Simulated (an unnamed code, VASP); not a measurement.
# BaF2 (Frankdicksonite) in two plane-wave programs

Aim: how closely do two programs agree when they are given the same cell, functional and k mesh? The cell comes out of the VASP series on this material, whose earlier steps may have relaxed, scaled or displaced it; both programs get it as it stands.

Main program and level: unnamed code; plane waves, with VASP 6.6.1 beside it; relaxation of cell and atoms at r2SCAN.

## (1) Starting point

The structure is cubic, space group Fm-3m (No. 225). Conventional cell: a = 6.228 Å, b = 6.228 Å, c = 6.228 Å, α = 90.00°, β = 90.00°, γ = 90.00°. Nearest to Ba lie 8 F at 2.70 Å. F has 4 Ba at 2.70 Å nearest. Farther neighbours and most contacts between anions are not listed.

## (2) the unnamed code: relaxation of cell and atoms, r2SCAN

The unnamed code runs on its default PAW (the set named soft_2) files.

The relaxed volume is the usual yardstick between codes: its relative difference is about their pressure difference at one cell divided by the bulk modulus.

Contents of input.yaml:

```yaml
crystal:
  lattice:
    - [0.0, 3.1141658031, 3.1141658031]
    - [3.1141658031, 0.0, 3.1141658031]
    - [3.1141658031, 3.1141658031, 0.0]
  atoms:
    - { symbol: Ba, position: [0.0, 0.0, 0.0] }
    - { symbol: F, position: [0.75, 0.75, 0.75] }
    - { symbol: F, position: [0.25, 0.25, 0.25] }
hamiltonian:
  xc: r2scan
  pseudopotentials: { kind: paw }
kpoints:
  mp_grid: { grid: [6, 6, 6] }
scf:
  occupations: { method: gaussian, width: 0.03 }
relax:
  f_tol: 0.01
  max_steps: 60
  cell: { stress_tol: 0.05 }
output:
  forces: true
  stress: true
  write_density: true
  write_potential: true
  elf: true
  volumetric_format: npy
```

Launch:

```bash
$ dft run input.yaml --threads 4 --pin off --max-ram 9216MiB --backend cpu --events-out ev --progress --plain --runs-dir out
```

Numbers of over 12 decimals in the logs are rounded to 6 here.

Log:

```text
Engine: dft, aarch64-unknown-linux-gnu
Pseudopotentials: kind: paw
Pseudopotential: Ba, paw, valence charge 10, recommended cutoff 500 eV (meta_gga), Ba.paw
Pseudopotential: F, paw, valence charge 7, recommended cutoff 500 eV (meta_gga), F.paw
Functional definition: r2SCAN
  parameter k0 = 0.174
  parameter k1 = 0.065
  parameter a1 = 4.9479
  exchange = r2scan_x(k0 = k0, k1 = k1, a1 = a1)
  correlation = r2scan_c
Crystal: 3 atoms, lattice volume = 60.403 Å³
Basis set: ecut = 500 eV, 1471 PW (Γ), exchange–correlation on 144×144×144 points (64 copies of the dense FFT grid, shifted against one another)
Bands: 16, of which v1, the nominal top of the filled ones, is band 12 counted from 1 (11 counted from 0)
Symmetry: 48 space group operations
Space group: Fm-3m (ITA 225), of the structure as read, at distance tolerance 3.9e-5 Å
k-points: 16 of 216
Non-local potential: Ba, projectors of the file, l = 0: 3, l = 1: 2, l = 2: 2, l = 3: 2
Non-local potential: F, projectors of the file, l = 0: 2, l = 1: 2, l = 2: 1
PAW form: soft (Blöchl's): semilocal exchange-correlation on the pseudo side does not see the compensation charge
PAW frozen core: Ba, regenerated for the run's functional (the file was generated under x = pbe(κ = 0.804, μ = 0.219515), c = pbe(β = 0.066725))
PAW frozen core: F, regenerated for the run's functional (the file was generated under x = pbe(κ = 0.804, μ = 0.219515), c = pbe(β = 0.066725))
PAW one-centre angular grid: Ba, 302 points (default); XC on 160 Gauss nodes
PAW one-centre angular grid: F, 302 points (default); XC on 160 Gauss nodes
Initial density: superposition of atomic densities (neutral atoms: chi_scale 0, normalization atom), corrected by the library's trained network
Initial wavefunctions: pseudopotential atomic-orbital guess
Functional: x = r2scan, c = r2scan; τ floored in thin density (d = 2e-4 eV/Å³)
SCF iter   1: F=—  HF=-7590.635802 eV  |F-HF|=—  |Δ(HF+E_count)|=         —  Δρ=9.04e-3  dr2=5.31e-2  dr2_τ=6.18e-2  ethr=1.77e-3  ⟨swp⟩=7.8  Hψ=1789  notcnv=0
preconditioner: auto → none  [insulator: Δε(μ)=7.704 eV  Ē_g=17.835 eV  σ=0.030 eV  W_gap=1.00  n_scr=14 (ndim 8)  ℏωp=23.4 eV  f_vac=0.141  D(μ)=0.00/eV (n_scr^D=0)  ε∞_Penn≈2.7]
SCF iter   2: F=—  HF=-7590.721299 eV  |F-HF|=—  |Δ(HF+E_count)|=   8.55e-2  Δρ=6.62e-3  dr2=9.95e-3  dr2_τ=2.34e-3  ethr=2.21e-4  ⟨swp⟩=3.1  Hψ=685  notcnv=0
SCF iter   3: F=—  HF=-7590.718868 eV  |F-HF|=—  |Δ(HF+E_count)|=   2.43e-3  Δρ=1.65e-3  dr2=7.30e-4  dr2_τ=1.57e-4  ethr=4.14e-5  ⟨swp⟩=2.2  Hψ=464  notcnv=0
SCF iter   4: F=—  HF=-7590.718795 eV  |F-HF|=—  |Δ(HF+E_count)|=   7.22e-5  Δρ=3.51e-4  dr2=2.17e-5  dr2_τ=5.68e-6  ethr=3.04e-6  ⟨swp⟩=2.1  Hψ=455  notcnv=0
SCF iter   5: F=—  HF=-7590.718802 eV  |F-HF|=—  |Δ(HF+E_count)|=   6.98e-6  Δρ=2.71e-5  dr2=2.53e-7  dr2_τ=3.95e-8  ethr=9.06e-8  ⟨swp⟩=2.0  Hψ=446  notcnv=0
SCF iter   6: F=-7590.718803 eV  HF=-7590.718803 eV  |F-HF|=1.66e-9  |Δ(HF+E_count)|=   3.52e-7  Δρ=3.26e-6  dr2=3.76e-9  dr2_τ=4.57e-10  ethr=4.17e-10  ⟨swp⟩=7.9  Hψ=1526  notcnv=0
SCF 1 converged in 6 iterations: F = -7590.718803 eV  dr2 = 3.76e-9
  greatest PAW one-centre occupation: 0.949 electrons in one spin orbital (limit 2), on the Ba atom at site 0 (counted from 0), in its partial waves of l = 0
relax step   1: F+E_penalty+E_count = -7590.71880265 eV  Δ(F+E_penalty+E_count) = +0.000e0 eV  max|allowed force component| = 9.252e-18 eV/Å  Δτ_max = 0.0000 Å  P = -0.954 GPa  Ω = 60.403 Å³  (6 SCF iters, dr2 threshold 1.00e-7 eV, accepted)
[...]
relax step   2: F+E_penalty+E_count = -7590.71843736 eV  Δ(F+E_penalty+E_count) = +3.653e-4 eV  max|allowed force component| = 3.932e-17 eV/Å  Δτ_max = 0.0000 Å  P = +1.212 GPa  Ω = 58.296 Å³  energy of the carried Pulay correction = +8.440e-4 eV  (5 SCF iters, dr2 threshold 3.00e-7 eV, rejected (line search))
[...]
relax step   3: F+E_penalty+E_count = -7590.72213829 eV  Δ(F+E_penalty+E_count) = -3.336e-3 eV  max|allowed force component| = 6.206e-17 eV/Å  Δτ_max = 0.0000 Å  P = -0.036 GPa  Ω = 59.457 Å³  energy of the carried Pulay correction = +3.729e-4 eV  (7 SCF iters, accepted)
[...]
relax step   4: F+E_penalty+E_count = -7590.72171330 eV  Δ(F+E_penalty+E_count) = +4.250e-4 eV  max|allowed force component| = 6.206e-17 eV/Å  Δτ_max = 0.0000 Å  P = -0.026 GPa  Ω = 59.457 Å³  stress off target by 2.64e-2 GPa  SCF on the basis re-selected at this cell (its energy is not comparable with the rows above)  (6 SCF iters)
basis re-selected at this cell: Δ(F+E_penalty+E_count) = +4.250e-4 eV, ΔP = +0.010 GPa vs the last step (what re-selecting the basis moved, of the pressure what is left beyond the Pulay correction that the steps carried, after the strain that the cell walked since its last selection, with what the two solves' SCF thresholds leave and, on support functions, any second-order correction that the steps lacked; it is no measure of the basis error at this ecutwfc). The dense FFT grid was sized anew with the basis: this SCF ran on 32×32×32 points, the steps before it on 36×36×36, so part of this shift can come from that change (see relax.cell in the input reference). [rest of the remark cut]
SCF converged after 6 iterations
Free energy (F): -7590.721713 eV
Harris-Foulkes:  -7590.721713 eV  (|F-HF|=1.82e-11)
Internal energy: -7590.721713 eV  (E = F + TS)
E sigma→0 (E₀):  -7590.721713 eV
Fermi energy:    6.323505 eV
--- Per-component energies (eV) ---
  E_band       = -119.548026
  E_kinetic    = 587.052070
  E_local      = -1551.980854  (includes V_loc(G=0)·N_el)
  E_nonlocal   = 201.013155
  E_hartree    = 588.420966
  E_xc         = -317.990428
  E_vxc        = -383.562942  (∫ρ·V_xc dr)
  E_paw        = -5657.270421  (= ΣΔE_a)
  E_vpaw       = -173.604634  (= ΣTr[D̂ρ^β])
  E_aug_tail   = 0.002090  (compensation charges beyond the density's cutoff)
  E_vtau       = 24.690975  (kinetic-family band-sum trace: ∫τ·v_τ [+ j·A + Jᵃ·Aᵃ] dr)
  E_ewald      = -1439.975925
  E_core_change = 0.007633  (= ΣΔE_core)
  E_smearing   = -0.000000  (= −TS)
  E_closure    = 0.000000  (closes the sum)
  Σ components = -7590.721713   (vs F -7590.721713, Δ=0.00e0)
--- Forces (eV/Å), atoms counted from 1 ---
  atom   1  Ba    -0.00000000     0.00000000     0.00000000
  atom   2  F     -0.00000000    -0.00000000    -0.00000000
  atom   3  F      0.00000000     0.00000000     0.00000000
  max |Σ_I F_I| component: 1.16e-17 eV/Å
--- Stress (GPa, compression-positive) ---
       -0.026392       0.000000       0.000000
        0.000000      -0.026392       0.000000
        0.000000       0.000000      -0.026392
  P = ⅓ Tr σ = -0.0264 GPa (-0.264 kbar)
--- Band table (eV; the first three rows and the last of 16) ---
  k-point 0: bands = [... 8 lower, 1.1612, 2.5276, 2.5276, 2.5276, 10.0406, 12.6150, 12.6150, 14.9677]
  k-point 1: bands = [... 8 lower, 1.4344, 2.3626, 2.4978, 2.4978, 10.6189, 12.5752, 12.5752, 14.6151]
  k-point 2: bands = [... 8 lower, 1.9740, 2.1095, 2.4592, 2.4592, 11.6804, 12.5477, 12.5477, 13.7273]
  k-point 15: bands = [... 8 lower, 2.2776, 2.2975, 2.3082, 2.4237, 10.5739, 12.9389, 13.3792, 14.0872]
--- Relaxed structure (3 steps of the walk, 2 accepted, 1 SCFs on fresh bases) ---
  F+E_penalty+E_count = -7590.72171330 eV   max|allowed force component| = 6.206e-17 eV/Å   (the final SCF, on the basis selected at the relaxed cell)
  cell:  # Å, volume = 59.4565 Å³
    - [0, 3.097822, 3.097822]
    - [3.097822, 0, 3.097822]
    - [3.097822, 3.097822, 0]
  atoms:
    - { symbol: Ba, position: [0, 0, 0] }
    - { symbol: F, position: [0.750000, 0.750000, 0.750000] }
    - { symbol: F, position: [0.25, 0.25, 0.25] }
```

It took 3.4 s on 4 threads of Arm Neoverse V2, shared host; peak memory 0.53 GiB; 12 s of CPU time.

## (3) VASP: relaxation of cell and atoms, r2SCAN

The same cell, functional, mesh and smearing now go to VASP, with its own data sets and cutoff.

Lines of VASP's logs that name or quote its potential files are left out.

Contents of INCAR:

```
SYSTEM = BaF2
PREC = Accurate
ENCUT = 520
EDIFF = 1E-06
NELM = 100
ISMEAR = 0
SIGMA = 0.03
LREAL = .FALSE.
ALGO = Normal
METAGGA = R2SCAN
LASPH = .TRUE.
NBANDS = 18
LORBIT = 11
LWAVE = .FALSE.
LCHARG = .FALSE.
KPAR = 4
IBRION = 2
NSW = 50
ISIF = 3
EDIFFG = -0.006
```

Contents of POSCAR:

```
BaF2
1.0
    0.0000000000      3.1141658031      3.1141658031
    3.1141658031      0.0000000000      3.1141658031
    3.1141658031      3.1141658031      0.0000000000
Ba F
1 2
Direct
    0.0000000000      0.0000000000      0.0000000000
    0.7500000000      0.7500000000      0.7500000000
    0.2500000000      0.2500000000      0.2500000000
```

Contents of KPOINTS:

```
Automatic mesh
0
Gamma
6 6 6
0 0 0
```

The projector-augmented-wave data sets are Ba_sv and F (PBE family, release 64).

Launch:

```bash
$ mpirun -np 4 vasp_std
```

Log:

```text
[banner, memory and clock lines left out]
running    4 mpi-ranks, on    1 nodes
 distrk:  each k-point on    1 cores,    4 groups
 distr:  one band on    1 cores,    1 groups

 POSCAR found type information on POSCAR BaF
 POSCAR found :  2 types and       3 ions
|                                                                             |
|               ----> ADVICE to this user running VASP <----                  |
|                                                                             |
|     You enforced a specific xc type in the INCAR file but a different       |
|     [... a line on the potential file left out ...]
|     I HOPE YOU KNOW WHAT YOU ARE DOING!                                     |
|                                                                             |

 LDA part: xc-table for (None), standard interpolation
 POSCAR, INCAR and KPOINTS ok, starting setup
 FFT: planning ... GRIDC
 FFT: planning ... GRID_SOFT
 FFT: planning ... GRID
 WAVECAR not read
 entering main loop
       N       E                     dE             d eps       ncg     rms          rms(c)
DAV:   1     0.119004582377E+03    0.11900E+03   -0.13549E+04   576   0.128E+03
DAV:   2    -0.469001737838E+02   -0.16590E+03   -0.15999E+03   732   0.279E+02
DAV:   3    -0.541272282725E+02   -0.72271E+01   -0.72050E+01   730   0.608E+01
DAV:   4    -0.542088600821E+02   -0.81632E-01   -0.81583E-01   762   0.608E+00
DAV:   5    -0.542104109869E+02   -0.15509E-02   -0.15505E-02   690   0.623E-01    0.779E+00
DAV:   6    -0.449950585827E+02    0.92154E+01   -0.36575E+00   728   0.175E+01    0.325E+00
DAV:   7    -0.450475844599E+02   -0.52526E-01   -0.13312E+00   652   0.846E+00    0.250E+00
DAV:   8    -0.453045644502E+02   -0.25698E+00   -0.18836E+00   592   0.106E+01    0.353E+00
DAV:   9    -0.450714421356E+02    0.23312E+00   -0.73895E-01   596   0.628E+00    0.645E-01
DAV:  10    -0.450641216452E+02    0.73205E-02   -0.85763E-02   664   0.214E+00    0.270E-01
DAV:  11    -0.450641179288E+02    0.37165E-05   -0.40995E-03   598   0.466E-01    0.131E-01
DAV:  12    -0.450641592965E+02   -0.41368E-04   -0.28735E-04   630   0.151E-01    0.677E-02
DAV:  13    -0.450641028175E+02    0.56479E-04   -0.38615E-04   678   0.140E-01    0.170E-02
DAV:  14    -0.450641017254E+02    0.10921E-05   -0.86643E-06   618   0.239E-02    0.690E-03
DAV:  15    -0.450641011657E+02    0.55972E-06   -0.21850E-06   536   0.114E-02
   1 F= -.45064101E+02 E0= -.45064101E+02  d E =-.450641E+02
 curvature:   0.00 expect dE= 0.000E+00 dE for cont linesearch  0.000E+00
 trial: gam= 0.00000 g(F)=  0.295E-48 g(S)=  0.989E-06 ort = 0.000E+00 (trialstep = 0.100E+01)
 search vector abs. value=  0.989E-06
 reached required accuracy - stopping structural energy minimisation
```

OUTCAR, selected parts (step 3):

```text
ion  position               nearest neighbor table
   1  0.000  0.000  0.000-   2 2.70   3 2.70   2 2.70   2 2.70   3 2.70   2 2.70   3 2.70   3 2.70

  LATTYP: Found a face centered cubic cell.
 ALAT       =     6.2283316062

 Subroutine GETGRP returns: Found 48 space group operations
 (whereof 48 operations were pure point group operations)

The static configuration has the point symmetry O_h .

 Found     16 irreducible k-points:

   k-points           NKPTS =     16   k-points in BZ     NKDIM =     16   number of bands    NBANDS=     18

   dimension x,y,z NGX =    36 NGY =   36 NGZ =   36
   dimension x,y,z NGXF=    72 NGYF=   72 NGZF=   72

   ENCUT  =  520.0 eV  38.22 Ry    6.18 a.u.   8.19  8.19  8.19*2*pi/ulx,y,z

   NELECT =      24.0000    total number of electrons

 k-points in reciprocal lattice and weights: Automatic mesh
   0.00000000  0.00000000  0.00000000       0.005
   0.16666667  0.00000000  0.00000000       0.037
   0.33333333  0.00000000  0.00000000       0.037
   0.50000000  0.00000000  0.00000000       0.019
   0.16666667  0.16666667  0.00000000       0.028
   0.33333333  0.16666667  0.00000000       0.111
   0.50000000  0.16666667  0.00000000       0.111
  -0.33333333  0.16666667  0.00000000       0.111
  -0.16666667  0.16666667  0.00000000       0.056
[...]
-0.33333333  0.33333333  0.16666667       0.111
  -0.33333333  0.50000000  0.16666667       0.056

 average (electrostatic) potential at core
       1 -42.3287       2 -81.9666       3 -81.9666

 E-fermi :  -2.4517

 k-point     1 :       0.0000    0.0000    0.0000
  band No.  band energies     occupation
    ...
      8      -4.0796      2.00000
      9      -4.0796      2.00000
     10      -2.7182      2.00000
     11      -2.7182      2.00000
     12      -2.7182      2.00000
     13       4.6284      0.00000
     14       7.2022      0.00000
     15       7.2022      0.00000
     16       9.5076      0.00000
     17       9.5077      0.00000
    ...

 k-point     2 :       0.1667    0.0000    0.0000
  band No.  band energies     occupation
    ...
      8      -3.9715      2.00000
      9      -3.8116      2.00000
     10      -2.8892      2.00000
     11      -2.7528      2.00000
     12      -2.7528      2.00000
     13       5.2053      0.00000
     14       7.1737      0.00000
     15       7.1737      0.00000
     16       9.1880      0.00000
     17       9.5359      0.00000
    ...

 k-point     3 :       0.3333    0.0000    0.0000
  band No.  band energies     occupation
    ...
      8      -3.7725      2.00000
      9      -3.2777      2.00000
     10      -3.1561      2.00000
     11      -2.8002      2.00000
     12      -2.8002      2.00000
     13       6.3038      0.00000
     14       7.1471      0.00000
     15       7.1471      0.00000
     16       8.4242      0.00000
     17       9.6328      0.00000
    ...

  Total       -0.0045268     -0.0045268     -0.0045268     -0.0000000      0.0000000      0.0000000
  in kB       -0.1200738     -0.1200738     -0.1200738     -0.0000000      0.0000000      0.0000000
  external PRESSURE =      -0.1200738 kB  Pullay stress =       0.0000000 kB

  energy-cutoff  :      520.00
  volume of cell :       60.40
      direct lattice vectors                 reciprocal lattice vectors
     0.000000000  3.114165803  3.114165803    -0.160556641  0.160556641  0.160556641
     3.114165803  0.000000000  3.114165803     0.160556641 -0.160556641  0.160556641
     3.114165803  3.114165803  0.000000000     0.160556641  0.160556641 -0.160556641

 POSITION                                       TOTAL-FORCE (eV/Angst)
 -----------------------------------------------------------------------------------
      0.00000      0.00000      0.00000        -0.000000     -0.000000     -0.000000
      4.67125      4.67125      4.67125        -0.000000     -0.000000     -0.000000
      1.55708      1.55708      1.55708         0.000000      0.000000      0.000000
 -----------------------------------------------------------------------------------
    total drift:                                0.000000      0.000000      0.000000

  FREE ENERGIE OF THE ION-ELECTRON SYSTEM (eV)
  ---------------------------------------------------
  free  energy   TOTEN  =       -45.0641011657 eV

  energy  without entropy=      -45.0641011657  energy(sigma->0) =      -45.06410117

 reached required accuracy - stopping structural energy minimisation

 total charge
# of ion       s       p       d       tot
------------------------------------------
    1        2.008   5.661   0.202   7.871
    2        1.738   4.387   0.000   6.125
    3        1.738   4.387   0.000   6.125
--------------------------------------------------
tot          5.483  14.435   0.202  20.120

[... 3 further parts left out ...]
```

Harder data sets than Ba_sv exist (the GW ones), and pressures, volumes and forces can shift noticeably with them.

## (4) Comparison

Known differences besides the PAW data sets themselves: VASP keeps PBE cores, the unnamed code makes them for the functional; both relaxations stop at a tolerance, which leaves soft axes loose, and VASP keeps its plane-wave basis; the cutoff is 500 eV in the unnamed code and 520 eV in VASP; the unnamed code adds a Pulay correction to the stress that steers its cell, VASP none. Total energies have different zeros and are not compared.

Both answers:

| quantity | unnamed code | VASP | difference |
| --- | --- | --- | --- |
| volume (Å³) | 59.46 | 60.40 | -1.57 % |
| edge a after relaxation, in the typed setting (Å) | 4.381 | 4.404 | -0.52 % |

The walks stopped with -0.03 GPa left in the unnamed code and -0.01 GPa in VASP; each walk ends within a tolerance, so the volume difference is uncertain by about these residues over the bulk modulus, most in soft cells.

A further unnamed-code single point at VASP's end cell gives -0.95 GPa where VASP has -0.01 GPa.

## (5) What came out

- difference in volume (relaxation of cell and atoms, r2SCAN): -1.6 %

The difference in volume is -1.6 % (relaxation of cell and atoms, r2SCAN), beyond the 1.2 % picked in this series as the mark of a large difference, as far as the stopping tolerances let one tell. A pressure difference of -0.94 GPa at VASP's end cell goes with -1.6 % of volume. Differences of this kind measure data sets and numerical settings, not the functional's error against experiment.

[Lines on the potential files, build, host, timing and source positions are cut from VASP's logs without a mark.]

[Logs are printed without paths, hosts, clocks, repeated set-up lines and the standing remarks that a program may print on its own settings, such as how far it seeks lower states.]

[Hosts, paths, dates, database ids (printed as entryN), source tags and the programs' standing remarks are cut or masked in the printed files.]
